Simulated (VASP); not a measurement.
# TePb with PBE + D3(BJ): from relaxation to properties, part 2 of 4

What structure and properties does PBE + D3(BJ) give TePb, and how near are they to the measured ones? Left out of this account: 1 further run (dielectric: a response that the mesh can't converge at so small a gap). The start is a cell from a database of measured crystal structures.

VASP 6.6.1; PBE with D3(BJ); plane waves and PAW (Te, Pb_d).

So far, gap on the k-mesh (eV): step 2 (full relaxation (PBE + D3(BJ))) 1.21. The relaxed cell has a = 6.468 Å (conventional setting).

## 3. Single point with fields (PBE + D3(BJ))

A single point on the relaxed cell gives a clean self-consistent state, with density, ELF and potential written out.

Input file INCAR:

```
SYSTEM = TePb
PREC = Accurate
ENCUT = 400
EDIFF = 1E-06
NELM = 100
ISMEAR = 0
SIGMA = 0.05
LREAL = .FALSE.
ALGO = Normal
GGA = PE
IVDW = 12
NBANDS = 16
LORBIT = 11
LWAVE = .FALSE.
LCHARG = .TRUE.
ISIF = 2
LELF = .TRUE.
LVHAR = .TRUE.
```

Input file POSCAR:

```
TePb
1.0
    0.0000000000      3.2338598428      3.2338598428
    3.2338598428      0.0000000000      3.2338598428
    3.2338598428      3.2338598428      0.0000000000
Te Pb
1 1
Direct
    0.5000000000      0.5000000000      0.5000000000
    0.0000000000      0.0000000000      0.0000000000
```

Input file KPOINTS:

```
Automatic mesh
0
Gamma
5 5 5
0 0 0
```

The projector-augmented-wave data sets are Te and Pb_d (PBE family, release 64).

Started as:

```console
mpirun -np 2 vasp_std
```

The log of the run:

```text
[banner, memory and clock lines left out]
running    2 mpi-ranks, on    1 nodes
 distrk:  each k-point on    2 cores,    1 groups
 distr:  one band on    1 cores,    2 groups

 POSCAR found type information on POSCAR TePb
 POSCAR found :  2 types and       2 ions
 LDA part: xc-table for (Slater+PW92), standard interpolation
 POSCAR, INCAR and KPOINTS ok, starting setup
 FFT: planning ... GRIDC
 FFT: planning ... GRID_SOFT
 FFT: planning ... GRID
 WAVECAR not read
 entering main loop
       N       E                     dE             d eps       ncg     rms          rms(c)
DAV:   1     0.137586419253E+03    0.13759E+03   -0.82059E+03   320   0.103E+03
DAV:   2     0.869892631560E+00   -0.13672E+03   -0.13405E+03   344   0.278E+02
DAV:   3    -0.742048127361E+01   -0.82904E+01   -0.82776E+01   432   0.758E+01
DAV:   4    -0.762131856272E+01   -0.20084E+00   -0.20081E+00   408   0.140E+01
DAV:   5    -0.762750944484E+01   -0.61909E-02   -0.61908E-02   440   0.202E+00    0.340E+00
DAV:   6    -0.750675112874E+01    0.12076E+00   -0.28268E-01   456   0.383E+00    0.213E+00
DAV:   7    -0.750334140505E+01    0.34097E-02   -0.85166E-02   392   0.148E+00    0.907E-01
DAV:   8    -0.750504641767E+01   -0.17050E-02   -0.92020E-03   400   0.983E-01    0.145E-01
DAV:   9    -0.750506120915E+01   -0.14791E-04   -0.10088E-03   488   0.325E-01    0.472E-02
DAV:  10    -0.750508474897E+01   -0.23540E-04   -0.12087E-04   360   0.835E-02    0.228E-02
DAV:  11    -0.750509312206E+01   -0.83731E-05   -0.27267E-05   408   0.370E-02    0.138E-02
DAV:  12    -0.750509322919E+01   -0.10713E-06   -0.13553E-06   360   0.113E-02
   1 F= -.83075475E+01 E0= -.83075475E+01  d E =-.257371E-17
```

Wall time 4.6 s (2 MPI ranks of Intel Xeon 6975P-C (Granite Rapids), shared host); peak memory 0.28 GiB.

Parts of OUTCAR (step 3):

```text
  LATTYP: Found a face centered cubic cell.
 ALAT       =     6.4677196856

The static configuration has the point symmetry O_h .

 Found     10 irreducible k-points:

   ENCUT  =  400.0 eV  29.40 Ry    5.42 a.u.   7.46  7.46  7.46*2*pi/ulx,y,z

   NELECT =      20.0000    total number of electrons

 E-fermi :   5.7235

 k-point     1 :       0.0000    0.0000    0.0000
  band No.  band energies     occupation
    ...
      6      -6.4076      2.00000
      7      -0.0125      2.00000
      8       4.2526      2.00000
      9       4.2526      2.00000
     10       4.2526      2.00000
     11       9.6647      0.00000
     12       9.6647      0.00000
     13       9.6647      0.00000
     14      11.3915      0.00000
     15      11.3915      0.00000
    ...

 k-point     2 :       0.2000    0.0000    0.0000
  band No.  band energies     occupation
    ...
      6      -6.0711      2.00000
      7      -0.9975      2.00000
      8       4.3561      2.00000
      9       4.3561      2.00000
     10       4.7603      2.00000
     11       8.1692      0.00000
     12       8.4524      0.00000
     13       8.4524      0.00000
     14      11.3288      0.00000
     15      12.1060      0.00000
    ...

 Edisp (eV)   -0.80245

  Total      -0.01080    -0.01080    -0.01080     0.00000     0.00000     0.00000
  in kB      -0.25588    -0.25588    -0.25588     0.00000     0.00000     0.00000
  external pressure =       -0.26 kB  Pullay stress =        0.00 kB

  energy-cutoff  :      400.00
  volume of cell :       67.64
      direct lattice vectors                 reciprocal lattice vectors
     0.000000000  3.233859843  3.233859843    -0.154613998  0.154613998  0.154613998
     3.233859843  0.000000000  3.233859843     0.154613998 -0.154613998  0.154613998
     3.233859843  3.233859843  0.000000000     0.154613998  0.154613998 -0.154613998

 POSITION                                       TOTAL-FORCE (eV/Angst)
 -----------------------------------------------------------------------------------
      3.23386      3.23386      3.23386         0.000000     -0.000000      0.000000
      0.00000      0.00000      0.00000        -0.000000      0.000000     -0.000000
 -----------------------------------------------------------------------------------
    total drift:                               -0.000000      0.000000      0.000000

  FREE ENERGIE OF THE ION-ELECTRON SYSTEM (eV)
  ---------------------------------------------------
  free  energy   TOTEN  =        -8.3075475098 eV

  energy  without entropy=       -8.3075475098  energy(sigma->0) =       -8.30754751

 total charge
# of ion       s       p       d       tot
------------------------------------------
    1        1.375   2.002   0.018   3.395
    2        1.460   0.577   9.833  11.870
--------------------------------------------------
tot          2.836   2.579   9.851  15.265

[... 5 parts as in an earlier step ...]

[... 5 further parts left out ...]
```

This step gave:

```
SCF cycles   : 12
Fermi energy : 5.723 eV
pressure     : -0.02559 GPa
```

Valence electrons inside each PAW sphere by angular momentum. Sphere charges, by row:

```
atom  s (e)  p (e)  d (e)  tot (e)
 Te1  1.375  2.002  0.018    3.395
 Pb2   1.46  0.577  9.833    11.87
```

Electrostatic potential energy in the ac plane of the conventional cell at fractional y = 0.000, with atoms of Te and Pb within 0.2 Å of it. With pseudopotentials it is smooth inside the atoms' cores, unlike the true potential.

Values in eV, 10 rows by 16 columns, each cell a mean:
```
-79 -57 -17  -1   0  -6 -45 -79 -84 -63 -17  -1   0  -7 -42 -74
-17  -9  -1   2   3   1  -4 -14 -17  -8   0   2   2   0  -5 -15
 -1   1   2   3   3   2   1   0  -1   0   2   3   3   3   1   0
-33 -18  -3   2   2  -1 -12 -27 -31 -19  -4   1   2   0 -11 -29
-92 -73 -22  -1   0 -10 -50 -83 -88 -67 -22  -2   0  -8 -54 -88
-84 -63 -17  -1   0  -7 -42 -74 -79 -57 -17  -1   0  -6 -45 -79
-17  -8   0   2   2   0  -5 -15 -17  -9  -1   2   3   1  -4 -14
 -1   0   2   3   3   3   1   0  -1   1   2   3   3   2   1   0
-31 -19  -4   1   2   0 -11 -29 -33 -18  -3   2   2  -1 -12 -27
-88 -67 -22  -2   0  -8 -54 -88 -92 -73 -22  -1   0 -10 -50 -83
```
Columns run along a (6.5 Å; values clipped at the 3rd and 97th percentile), rows up along c (6.5 Å), edges of the conventional cell, whose origin can differ from the input's. Atoms in or near the plane, at fractional coordinates: Te at (0.50, 0.00), Te at (0.00, 0.50), Pb at (0.00, 0.00), Pb at (0.50, 0.50).

Valence density in the ac plane of the conventional cell at fractional y = 0.000, with atoms of Te and Pb within 0.2 Å of it. It is the smooth field of the valence electrons, not physical close to the nuclei.

Ten steps, logarithmic in the rise over the least value, from '_' (-0.3 e/Å³) to '@' (7.5 e/Å³), each cell a mean:
```
@@%%**======++++--::==++======++##@@
%%##++========++++++++++======++**##
++++====--======++++++====----==++++
======------============--------====
======--------==========--------====
========----======++====------======
++++==========++**##**++========++++
==++++======++##%%@@%%**======++++==
__==++======++%%@@@@@@##++====++++::
::==++======++##@@@@%%**======++++--
++++++======++**##%%##++========++++
++++====----==++++++++====--======++
======--------==========------======
======--------==========--------====
++====------==============----======
##**++========++++++++==========++**
@@%%**======++++====++++======++##%%
@@@@##++====++++::__==++======++%%@@
```
Columns run along a (6.5 Å), rows up along c (6.5 Å), edges of the conventional cell, whose origin can differ from the input's. Atoms in or near the plane, at fractional coordinates: Te at (0.50, 0.00), Te at (0.00, 0.50), Pb at (0.00, 0.00), Pb at (0.50, 0.50).

ELF in the ac plane of the conventional cell at fractional y = 0.000, with atoms of Te and Pb within 0.2 Å of it. It is the smooth field of the valence electrons, not physical close to the nuclei.

Ten even steps from '_' (0.08) to '@' (0.84), each cell a mean:
```
..::++----##@@@@####%%@@@@++::==--..
--====::::**@@@@@@@@@@@@%%==::--==--
====--....==%%@@@@@@@@@@**::..::--==
::::..____..==**######++--____..::::
++==--..____..::----::..______::==++
@@%%##==..__..::------::____--**%%@@
@@@@@@##--..--==++====--::..++@@@@@@
%%@@@@%%==::====::..--==--::##@@@@%%
**%%@@@@++::==--..--..==----##@@@@##
##%%@@@@++::==--....::++----##@@@@##
@@@@@@%%==::--==----====::::**@@@@@@
@@@@@@**::..::--======--....==%%@@@@
####++--____..::::::::..____..==**##
--::..______::==++++==--..____..::--
----::____--**%%@@@@%%##==..__..::--
====--::..++@@@@@@@@@@@@##--..--==++
..--==--::##@@@@%%%%@@@@%%==::====::
--..==----##@@@@##**%%@@@@++::==--..
```
Columns run along a (6.5 Å), rows up along c (6.5 Å), edges of the conventional cell, whose origin can differ from the input's. Atoms in or near the plane, at fractional coordinates: Te at (0.50, 0.00), Te at (0.00, 0.50), Pb at (0.00, 0.00), Pb at (0.50, 0.50).

In this run the pressure is -0.03 GPa, small enough to go on.

## 4. Band structure (PBE + D3(BJ))

Levels along the symmetry lines show where the bands peak and cross; KPOINTS_OPT computes them in the converged potential.

Input file INCAR:

```
SYSTEM = TePb
PREC = Accurate
ENCUT = 400
EDIFF = 1E-06
NELM = 100
ISMEAR = 0
SIGMA = 0.05
LREAL = .FALSE.
ALGO = Normal
GGA = PE
IVDW = 12
NBANDS = 22
LORBIT = 11
LWAVE = .FALSE.
LCHARG = .FALSE.
KPAR = 2
```

POSCAR is that of step 3.

KPOINTS is that of step 3.

Input file KPOINTS_OPT:

```
Line mode
16
Line-mode
Reciprocal
  0.00000000   0.00000000   0.00000000 GAMMA
  0.50000000   0.00000000   0.50000000 X

  0.50000000   0.00000000   0.50000000 X
  0.50000000   0.25000000   0.75000000 W

  0.50000000   0.25000000   0.75000000 W
  0.37500000   0.37500000   0.75000000 K

  0.37500000   0.37500000   0.75000000 K
  0.00000000   0.00000000   0.00000000 GAMMA

  0.00000000   0.00000000   0.00000000 GAMMA
  0.50000000   0.50000000   0.50000000 L

  0.50000000   0.50000000   0.50000000 L
  0.62500000   0.25000000   0.62500000 U

  0.62500000   0.25000000   0.62500000 U
  0.50000000   0.25000000   0.75000000 W

  0.50000000   0.25000000   0.75000000 W
  0.50000000   0.50000000   0.50000000 L

  0.50000000   0.50000000   0.50000000 L
  0.37500000   0.37500000   0.75000000 K

  0.62500000   0.25000000   0.62500000 U
  0.50000000   0.00000000   0.50000000 X
```

Started as:

```console
mpirun -np 2 vasp_std
```

The log of the run:

```text
[... set-up lines as in an earlier step ...]
 entering main loop
       N       E                     dE             d eps       ncg     rms          rms(c)
DAV:   1     0.151198218811E+03    0.15120E+03   -0.76057E+03   440   0.730E+02
DAV:   2     0.344620271042E+01   -0.14775E+03   -0.14065E+03   470   0.230E+02
DAV:   3    -0.732158392817E+01   -0.10768E+02   -0.10708E+02   572   0.685E+01
DAV:   4    -0.761462104508E+01   -0.29304E+00   -0.29293E+00   522   0.121E+01
DAV:   5    -0.762737982590E+01   -0.12759E-01   -0.12758E-01   636   0.229E+00    0.336E+00
DAV:   6    -0.750668219927E+01    0.12070E+00   -0.21515E-01   660   0.278E+00    0.203E+00
DAV:   7    -0.750330435371E+01    0.33778E-02   -0.73986E-02   580   0.108E+00    0.940E-01
DAV:   8    -0.750528739686E+01   -0.19830E-02   -0.93253E-03   576   0.805E-01    0.185E-01
DAV:   9    -0.750504662342E+01    0.24077E-03   -0.13142E-03   694   0.339E-01    0.859E-02
DAV:  10    -0.750509000356E+01   -0.43380E-04   -0.14098E-04   494   0.692E-02    0.213E-02
DAV:  11    -0.750509411137E+01   -0.41078E-05   -0.44214E-05   610   0.494E-02    0.169E-02
DAV:  12    -0.750509369045E+01    0.42092E-06   -0.39316E-06   506   0.869E-03
   1 F= -.83075480E+01 E0= -.83075480E+01  d E =-.543201E-13
 Start KPOINTS_OPT (optional k-point list driver)
k-point batch [1-10\160]
       N       E                     dE             ncg
DAV:   1     0.659651872890E+03   -0.10708E+04      440
DAV:   2    -0.898671307988E+03   -0.15583E+04      500
DAV:   3    -0.100121956254E+04   -0.10255E+03      518
DAV:   4    -0.100390959406E+04   -0.26900E+01      538
DAV:   5    -0.100405332276E+04   -0.14373E+00      658
DAV:   6    -0.100405835328E+04   -0.50305E-02      618
DAV:   7    -0.100405838842E+04   -0.35142E-04      628
DAV:   8    -0.100405838894E+04   -0.51675E-06      380
[...]
k-point batch [151-160\160]
       N       E                     dE             ncg
DAV:   1     0.463398822384E+03   -0.54770E+04      448
DAV:   2    -0.994523013068E+03   -0.14579E+04      470
DAV:   3    -0.110128849891E+04   -0.10677E+03      612
DAV:   4    -0.110407583222E+04   -0.27873E+01      494
DAV:   5    -0.110421916694E+04   -0.14333E+00      644
DAV:   6    -0.110422472938E+04   -0.55624E-02      550
DAV:   7    -0.110422476913E+04   -0.39757E-04      658
DAV:   8    -0.110422476961E+04   -0.47874E-06      500
```

Wall time 39 s (2 MPI ranks); peak memory 0.35 GiB; 76 s of CPU time.

OUTCAR, selected parts (step 4):

```text
The static configuration has the point symmetry O_h .

 Found     10 irreducible k-points:

   k-points           NKPTS =     10   k-points in BZ     NKDIM =     10   number of bands    NBANDS=     22

   NELECT =      20.0000    total number of electrons

 E-fermi :   5.6774

 k-point     1 :       0.0000    0.0000    0.0000
  band No.  band energies     occupation
    ...
      6      -6.4079      2.00000
      7      -0.0126      2.00000
      8       4.2523      2.00000
      9       4.2523      2.00000
     10       4.2523      2.00000
     11       9.6647      0.00000
     12       9.6647      0.00000
     13       9.6647      0.00000
     14      11.3914      0.00000
     15      11.3914      0.00000
    ...

 k-point     2 :       0.2000    0.0000    0.0000
  band No.  band energies     occupation
    ...
      6      -6.0714      2.00000
      7      -0.9976      2.00000
      8       4.3559      2.00000
      9       4.3559      2.00000
     10       4.7601      2.00000
     11       8.1692      0.00000
     12       8.4524      0.00000
     13       8.4524      0.00000
     14      11.3286      0.00000
     15      12.1060      0.00000
    ...

 Edisp (eV)   -0.80245

  Total      -0.01131    -0.01131    -0.01131     0.00000    -0.00000    -0.00000
  in kB      -0.26779    -0.26779    -0.26779     0.00000    -0.00000    -0.00000
  external pressure =       -0.27 kB  Pullay stress =        0.00 kB

 POSITION                                       TOTAL-FORCE (eV/Angst)
 -----------------------------------------------------------------------------------
      3.23386      3.23386      3.23386         0.000000      0.000000      0.000000
      0.00000      0.00000      0.00000         0.000000     -0.000000      0.000000
 -----------------------------------------------------------------------------------
    total drift:                               -0.000000      0.000000      0.000000

  FREE ENERGIE OF THE ION-ELECTRON SYSTEM (eV)
  ---------------------------------------------------
  free  energy   TOTEN  =        -8.3075479710 eV

  energy  without entropy=       -8.3075479710  energy(sigma->0) =       -8.30754797

[... 8 parts as in an earlier step ...]

[... 5 further parts left out ...]
```

Spin-orbit coupling is off here; with elements this heavy it splits and shifts levels by tenths of an eV or more.

Numbers from this step:

```yaml
bands: 22
fermi_energy: 5.677 eV
pressure: -0.02678 GPa
least_gap_on_mesh_and_path: 0.7407 eV
least_direct_gap_on_mesh_and_path: 0.7407 eV
valence_top_at_k: 0.5, 0.5, 0.5
conduction_bottom_at_k: 0.5, 0.5, 0.5
least_direct_gap_at_k: 0.5, 0.5, 0.5
```

The electronic bands at the labelled points (eV, zero at the valence-band top; v1 is the highest filled band, c1 the lowest empty one):

```
          point     v4     v3     v2     v1    c1    c2    c3    c4
              Γ  -5.60  -1.34  -1.34  -1.34  4.08  4.08  4.08  5.80
0.47 of the way  -6.76  -2.07  -2.07  -1.10  2.30  4.17  4.42  4.42
              X  -7.29  -4.48  -2.79  -2.79  3.30  5.47  5.47  6.69
0.47 of the way  -7.62  -4.31  -3.08  -1.95  3.84  3.85  5.74  6.33
              W  -7.97  -3.77  -3.77  -0.35  1.68  5.22  5.22  6.84
0.47 of the way  -7.96  -4.00  -3.24  -0.95  2.32  4.60  5.72  5.91
              K  -7.95  -4.10  -2.29  -2.07  3.57  3.78  5.13  5.93
0.53 of the way  -7.16  -2.33  -0.76  -0.16  1.43  1.74  4.18  6.01
              Γ  -5.60  -1.34  -1.34  -1.34  4.08  4.08  4.08  5.80
0.47 of the way  -6.86  -1.20  -1.20  -0.71  2.27  2.59  2.59  5.87
              L  -8.57  -0.88  -0.88   0.00  0.74  1.28  1.28  8.39
0.47 of the way  -8.39  -2.60  -1.50  -1.11  2.01  2.21  3.63  6.89
              U  -7.95  -4.10  -2.29  -2.07  3.57  3.78  5.13  5.93
0.47 of the way  -7.96  -4.02  -3.13  -1.10  2.48  4.51  5.76  5.77
              W  -7.97  -3.77  -3.77  -0.35  1.68  5.22  5.22  6.84
0.47 of the way  -8.28  -2.88  -2.69  -0.45  1.37  3.77  4.21  6.75
              L  -8.57  -0.88  -0.88   0.00  0.74  1.28  1.28  8.39
0.47 of the way  -8.39  -2.60  -1.50  -1.11  2.01  2.21  3.63  6.89
              K  -7.95  -4.10  -2.29  -2.07  3.57  3.78  5.13  5.93
      jump to U  -7.95  -4.10  -2.29  -2.07  3.57  3.78  5.13  5.93
0.47 of the way  -7.54  -4.37  -2.64  -2.55  3.64  4.84  5.00  6.45
              X  -7.29  -4.48  -2.79  -2.79  3.30  5.47  5.47  6.69
```

Of the projections kept (Te, Pb), the largest for each band there; the rest of the weight can lie on other orbitals:

```
point       v4       v3       v2       v1       c1       c2       c3       c4
    Γ  Pb 0.63  Te 0.80  Te 0.80  Te 0.80  Pb 0.77  Pb 0.77  Pb 0.77  Te 0.61
    X  Pb 0.86  Te 0.64  Te 0.70  Te 0.70  Te 0.54  Pb 0.59  Pb 0.59  Te 0.61
    W  Pb 0.96  Te 0.66  Te 0.66  Te 0.82  Pb 0.85  Te 0.76  Te 0.76  Pb 0.73
    K  Pb 0.93  Te 0.65  Te 0.72  Te 0.60  Te 0.56  Pb 0.61  Pb 0.73  Te 0.65
    Γ  Pb 0.63  Te 0.80  Te 0.80  Te 0.80  Pb 0.77  Pb 0.77  Pb 0.77  Te 0.61
    L  Pb 0.92  Te 0.94  Te 0.95  Te 0.60  Pb 0.65  Pb 0.91  Pb 0.91  Te 0.79
```

The path lowers the gap by 0.47 eV against the mesh alone, so a band edge lies off the mesh.

[end of part 2 of 4]

[Lines on the potential files, build, host, timing and source positions are cut from VASP's logs without a mark.]

[Logs are printed without paths, hosts, clocks, repeated set-up lines and the standing remarks that a program may print on its own settings, such as how far it seeks lower states.]

[Hosts, paths, dates, database ids (printed as entryN), source tags and the programs' standing remarks are cut or masked in the printed files.]

[A measured line is paired with the nearest computed mode of its activity, which favours agreement.]

[In band tables of VASP the shares of atoms and orbitals are scaled to a sum of 1 inside the atoms' spheres.]
